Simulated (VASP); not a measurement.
# YSn3 (P4/mmm) in VASP: a series of runs, part 2 of 2

VASP 6.6.1. Earlier steps stand in the parts before.

### 4 Single point, PBEsol (biaxial strain in the a-b plane: -2.0 %)

The input, INCAR:

```
SYSTEM = YSn3
PREC = Accurate
ENCUT = 520
EDIFF = 1E-7
ISMEAR = 0
SIGMA = 0.1
LREAL = .False.
LASPH = .True.
NELM = 80
ALGO = Fast
ISIF = 2
LWAVE = .False.
LCHARG = .False.
GGA = PS
NBANDS = 34
```

The input, KPOINTS:

```
regular mesh
0
Gamma
  12 12 12
  0 0 0
```

The input, POSCAR:

```
YSn3
1.0
    4.5541913498      0.0000000000      0.0000000000
    0.0000000000      4.5541913498      0.0000000000
    0.0000000000      0.0000000000      4.7028996388
Y Sn
1 3
Direct
    0.0000000000      0.0000000000      0.0000000000
    0.0000000000      0.5000000000      0.5000000000
    0.5000000000      0.0000000000      0.5000000000
    0.5000000000      0.5000000000      0.0000000000
```

Potentials or basis: VASP PAW PBE potentials, release 64 (Y_sv, Sn_d).

Launch:

```console
$ cat potpaw_PBE.64/Y_sv/POTCAR potpaw_PBE.64/Sn_d/POTCAR > POTCAR
$ mpirun -np 1 vasp_std > vasp.out
```

OUTCAR:

```text
SYSTEM = YSn3
   PREC = Accurate
   ENCUT = 520
   EDIFF = 1E-7
   ISMEAR = 0
   LREAL = .False.
   LASPH = .True.
   NELM = 80
   ISIF = 2
   GGA = PS

 ion  position               nearest neighbor table
   1  0.000  0.000  0.000-   4 3.22   4 3.22   4 3.22   4 3.22   3 3.27   2 3.27   3 3.27   2 3.27
                             3 3.27   2 3.27   3 3.27   2 3.27
   2  0.000  0.500  0.500-   3 3.22   3 3.22   3 3.22   3 3.22   4 3.27   1 3.27   1 3.27   1 3.27
                             4 3.27   4 3.27   4 3.27   1 3.27
   3  0.500  0.000  0.500-   2 3.22   2 3.22   2 3.22   2 3.22   4 3.27   1 3.27   4 3.27   4 3.27
                             1 3.27   4 3.27   1 3.27   1 3.27
   4  0.500  0.500  0.000-   1 3.22   1 3.22   1 3.22   1 3.22   3 3.27   2 3.27   3 3.27   3 3.27
[... 1094 lines left out ...]
  -------------------------------------------------------------------------------------
  Total        1.2084137      1.2084137      0.9861729      0.0000000      0.0000000      0.0000000
  in kB       19.8489694     19.8489694     16.1985213      0.0000000      0.0000000      0.0000000
  external PRESSURE =      18.6321534 kB  Pullay stress =       0.0000000 kB

 VOLUME and BASIS-vectors are now :
 -----------------------------------------------------------------------------
  energy-cutoff  :      520.00
  volume of cell :       97.54
      direct lattice vectors                 reciprocal lattice vectors
     4.554191350  0.000000000  0.000000000     0.219577950  0.000000000  0.000000000
     0.000000000  4.554191350  0.000000000     0.000000000  0.219577950  0.000000000
     0.000000000  0.000000000  4.702899639     0.000000000  0.000000000  0.212634774

 POSITION                                       TOTAL-FORCE (eV/Angst)
 -----------------------------------------------------------------------------------
      0.00000      0.00000      0.00000         0.000000      0.000000      0.000000
      0.00000      2.27710      2.35145         0.000000      0.000000      0.000000
      2.27710      0.00000      2.35145         0.000000      0.000000      0.000000
      2.27710      2.27710      0.00000         0.000000      0.000000      0.000000
 -----------------------------------------------------------------------------------
    total drift:                                0.000000      0.000000      0.000000

  FREE ENERGIE OF THE ION-ELECTRON SYSTEM (eV)
  ---------------------------------------------------
  free  energy   TOTEN  =       -21.5789621737 eV

  energy  without entropy=      -21.5669977902  energy(sigma->0) =      -21.57297998
```

OSZICAR:

```text
N       E                     dE             d eps       ncg     rms          rms(c)
DAV:   1     0.511818648110E+03    0.51182E+03   -0.26376E+04 13536   0.236E+03
DAV:   2     0.435383289170E+02   -0.46828E+03   -0.45942E+03 13344   0.563E+02
DAV:   3    -0.189391273209E+02   -0.62477E+02   -0.61569E+02 15884   0.183E+02
[... 30 lines left out ...]
RMM:  34    -0.215789617588E+02   -0.18239E-06   -0.19268E-06  8730   0.242E-03    0.486E-04
RMM:  35    -0.215789618859E+02   -0.12710E-06   -0.15363E-06  7940   0.210E-03    0.104E-03
RMM:  36    -0.215789619897E+02   -0.10378E-06   -0.11332E-06  7645   0.189E-03    0.117E-03
RMM:  37    -0.216125073293E+02   -0.33545E-01   -0.91098E-07  7416   0.168E-03    0.127E-02
RMM:  38    -0.215789621357E+02    0.33545E-01   -0.87517E-07  7149   0.162E-03    0.145E-03
RMM:  39    -0.215789621737E+02   -0.38081E-07   -0.56147E-07  7026   0.142E-03
   1 F= -.21578962E+02 E0= -.21572980E+02  d E =-.119644E-01
```

Run time: 31 min. Hardware: 1 thread of Oxide Virtual Turin-like, shared host; peak memory 0.63 GiB.

What came out:

- Free energy: -21.5790 eV
- Pressure: 1.9 GPa
- Band gap on the k mesh: zero (an odd number of electrons rules out a gap without spin polarisation)

Caveat: the cell differs from its parent crystal (biaxial strain in the a-b plane: -2.0 %); the PAW data sets were made with another functional, which shifts forces and pressure a little; spin-orbit coupling is left out, which moves the levels of the heavy elements.

### 5 Single point, PBEsol (biaxial strain in the a-b plane: +1.0 %, then relaxed in part)

The input, INCAR:

```
PREC = Accurate
ENCUT = 520
EDIFF = 1E-6
ISMEAR = 0
SIGMA = 0.1
LREAL = False
LASPH = True
NELM = 100
ALGO = Fast
ISIF = 2
LWAVE = False
LCHARG = False
GGA = PS
NBANDS = 34
```

The input, KPOINTS:

```
Automatic mesh
0
Gamma
  12 12 12
```

The input, POSCAR:

```
YSn3
1.0
    4.6936053707      0.0000000000      0.0000000000
    0.0000000000      4.6936053707      0.0000000000
    0.0000000000      0.0000000000      4.5623776077
Y Sn
1 3
Direct
    0.0000000000      0.0000000000      0.0000000000
    0.0000000000      0.5000000000      0.5000000000
    0.5000000000      0.0000000000      0.5000000000
    0.5000000000      0.5000000000      0.0000000000
```

Launch:

```console
$ cat potpaw_PBE.64/Y_sv/POTCAR potpaw_PBE.64/Sn_d/POTCAR > POTCAR
$ mpirun -np 1 vasp_std > vasp.out
```

Wall time 26 min (1 thread of Oxide Virtual Turin-like, shared host); peak memory 0.64 GiB.

It converged, with:

| Property | Result |
| --- | --- |
| Free energy | -21.5952 eV |
| Pressure | -0.2 GPa |
| Band gap on the k mesh | zero (an odd number of electrons rules out a gap without spin polarisation) |

Stress tensor (GPa, compression positive):
```
-0.29  0.00  0.00
 0.00 -0.29  0.00
 0.00  0.00 -0.06
```

Levels at points of the mesh, in eV from the Fermi level:
```tsv
k point	band 23	band 24	band 25	band 26	band 27	band 28	band 29	band 30
(0.00, 0.00, 0.00)	-3.29	-3.29	-3.02	1.17	1.25	1.27	1.27	1.81
(0.50, 0.00, 0.00)	-2.98	-2.74	-2.11	-0.47	-0.24	-0.05	0.62	1.39
(0.50, 0.50, 0.00)	-4.94	-1.55	-1.55	-0.57	-0.04	0.72	0.72	1.49
(0.00, 0.00, 0.50)	-2.92	-2.92	-2.22	-0.45	-0.45	0.04	0.54	1.33
(0.50, 0.00, 0.50)	-4.96	-1.74	-1.65	-0.99	-0.22	0.44	0.47	1.57
(0.50, 0.50, 0.50)	-5.22	-3.84	-3.84	-3.71	0.66	2.28	2.46	3.12
```

Caveat: the cell differs from its parent crystal (biaxial strain in the a-b plane: +1.0 %, then relaxed in part); the PAW data sets were made with another functional, which shifts forces and pressure a little; spin-orbit coupling is left out, which moves the levels of the heavy elements.

### 6 Single point, PBEsol (biaxial strain in the a-b plane: +2.0 %, then relaxed in part)

The input, INCAR:

```
PREC = Accurate
ENCUT = 520
EDIFF = 1E-6
ISMEAR = 0
SIGMA = 0.1
LREAL = F
LASPH = T
NELM = 60
ALGO = Fast
ISIF = 2
LWAVE = F
LCHARG = F
GGA = PS
NBANDS = 34
```

KPOINTS is that of step 5.

The input, POSCAR:

```
YSn3
1.0
    4.7400767110      0.0000000000      0.0000000000
    0.0000000000      4.7400767110      0.0000000000
    0.0000000000      0.0000000000      4.5003931526
Y Sn
1 3
Direct
    0.0000000000      0.0000000000      0.0000000000
    0.0000000000      0.5000000000      0.5000000000
    0.5000000000      0.0000000000      0.5000000000
    0.5000000000      0.5000000000      0.0000000000
```

Potentials or basis: VASP PAW PBE potentials, release 64 (Y_sv, Sn_d).

Launch:

```console
$ cat potpaw_PBE.64/Y_sv/POTCAR potpaw_PBE.64/Sn_d/POTCAR > POTCAR
$ mpirun -np 1 vasp_std > vasp.out
```

Wall time 29 min (1 thread of Oxide Virtual Turin-like, shared host); peak memory 0.65 GiB.

Results (log left out):

```
Free energy            : -21.5892 eV
Pressure               : -0.5 GPa
Band gap on the k mesh : zero (an odd number of electrons rules out a gap without spin polarisation)
```

Stress tensor (GPa, compression positive):
```
-0.79  0.00  0.00
 0.00 -0.79  0.00
 0.00  0.00 -0.04
```

Levels at points of the mesh, in eV from the Fermi level:
| k point | band 23 | band 24 | band 25 | band 26 | band 27 | band 28 | band 29 | band 30 |
| --- | --- | --- | --- | --- | --- | --- | --- | --- |
| (0.00, 0.00, 0.00) | -3.33 | -3.33 | -2.83 | 1.13 | 1.23 | 1.32 | 1.32 | 1.73 |
| (0.50, 0.00, 0.00) | -3.02 | -2.58 | -2.06 | -0.53 | -0.10 | -0.08 | 0.68 | 1.43 |
| (0.50, 0.50, 0.00) | -4.89 | -1.43 | -1.43 | -0.32 | 0.08 | 0.87 | 0.87 | 1.42 |
| (0.00, 0.00, 0.50) | -2.91 | -2.91 | -2.25 | -0.47 | -0.47 | 0.05 | 0.51 | 1.32 |
| (0.50, 0.00, 0.50) | -4.92 | -1.79 | -1.62 | -1.09 | -0.25 | 0.36 | 0.41 | 1.52 |
| (0.50, 0.50, 0.50) | -5.17 | -3.84 | -3.84 | -3.61 | 0.65 | 2.22 | 2.56 | 3.03 |

Caveat: the cell differs from its parent crystal (biaxial strain in the a-b plane: +2.0 %, then relaxed in part); the PAW data sets were made with another functional, which shifts forces and pressure a little; spin-orbit coupling is left out, which moves the levels of the heavy elements.

### 7 Overview

```csv
cell,further INCAR settings,gap on the mesh (eV),pressure (GPa)
"a = 4.694, b = 4.694, c = 4.619 Å, 4 atoms",ALGO = Fast; EDIFF = 1e-06; NBANDS = 34,none,-1.0
"a = 4.508, b = 4.508, c = 4.731 Å, 4 atoms",ALGO = Fast; EDIFF = 1e-06; NBANDS = 34,none,3.0
"a = 4.554, b = 4.554, c = 4.703 Å, 4 atoms",ALGO = Fast; EDIFF = 1e-07; NBANDS = 34,none,1.9
"a = 4.694, b = 4.694, c = 4.562 Å, 4 atoms",ALGO = Fast; EDIFF = 1e-06; NBANDS = 34,none,-0.2
"a = 4.740, b = 4.740, c = 4.500 Å, 4 atoms",ALGO = Fast; EDIFF = 1e-06; NBANDS = 34,none,-0.5
```

Alike in all rows: task single point; level PBEsol; potentials or basis VASP PAW PBE potentials, release 64 (Y_sv, Sn_d); no spin polarisation; k mesh 12 × 12 × 12; cutoff (eV) 520; smearing gaussian 0.1 eV.

Caveats: the PAW data sets were made with another functional, which shifts forces and pressure a little; spin-orbit coupling is left out, which moves the levels of the heavy elements; the cell stands under pressure (at least some runs).

Absolute energies hang on the potentials; compare differences alone.
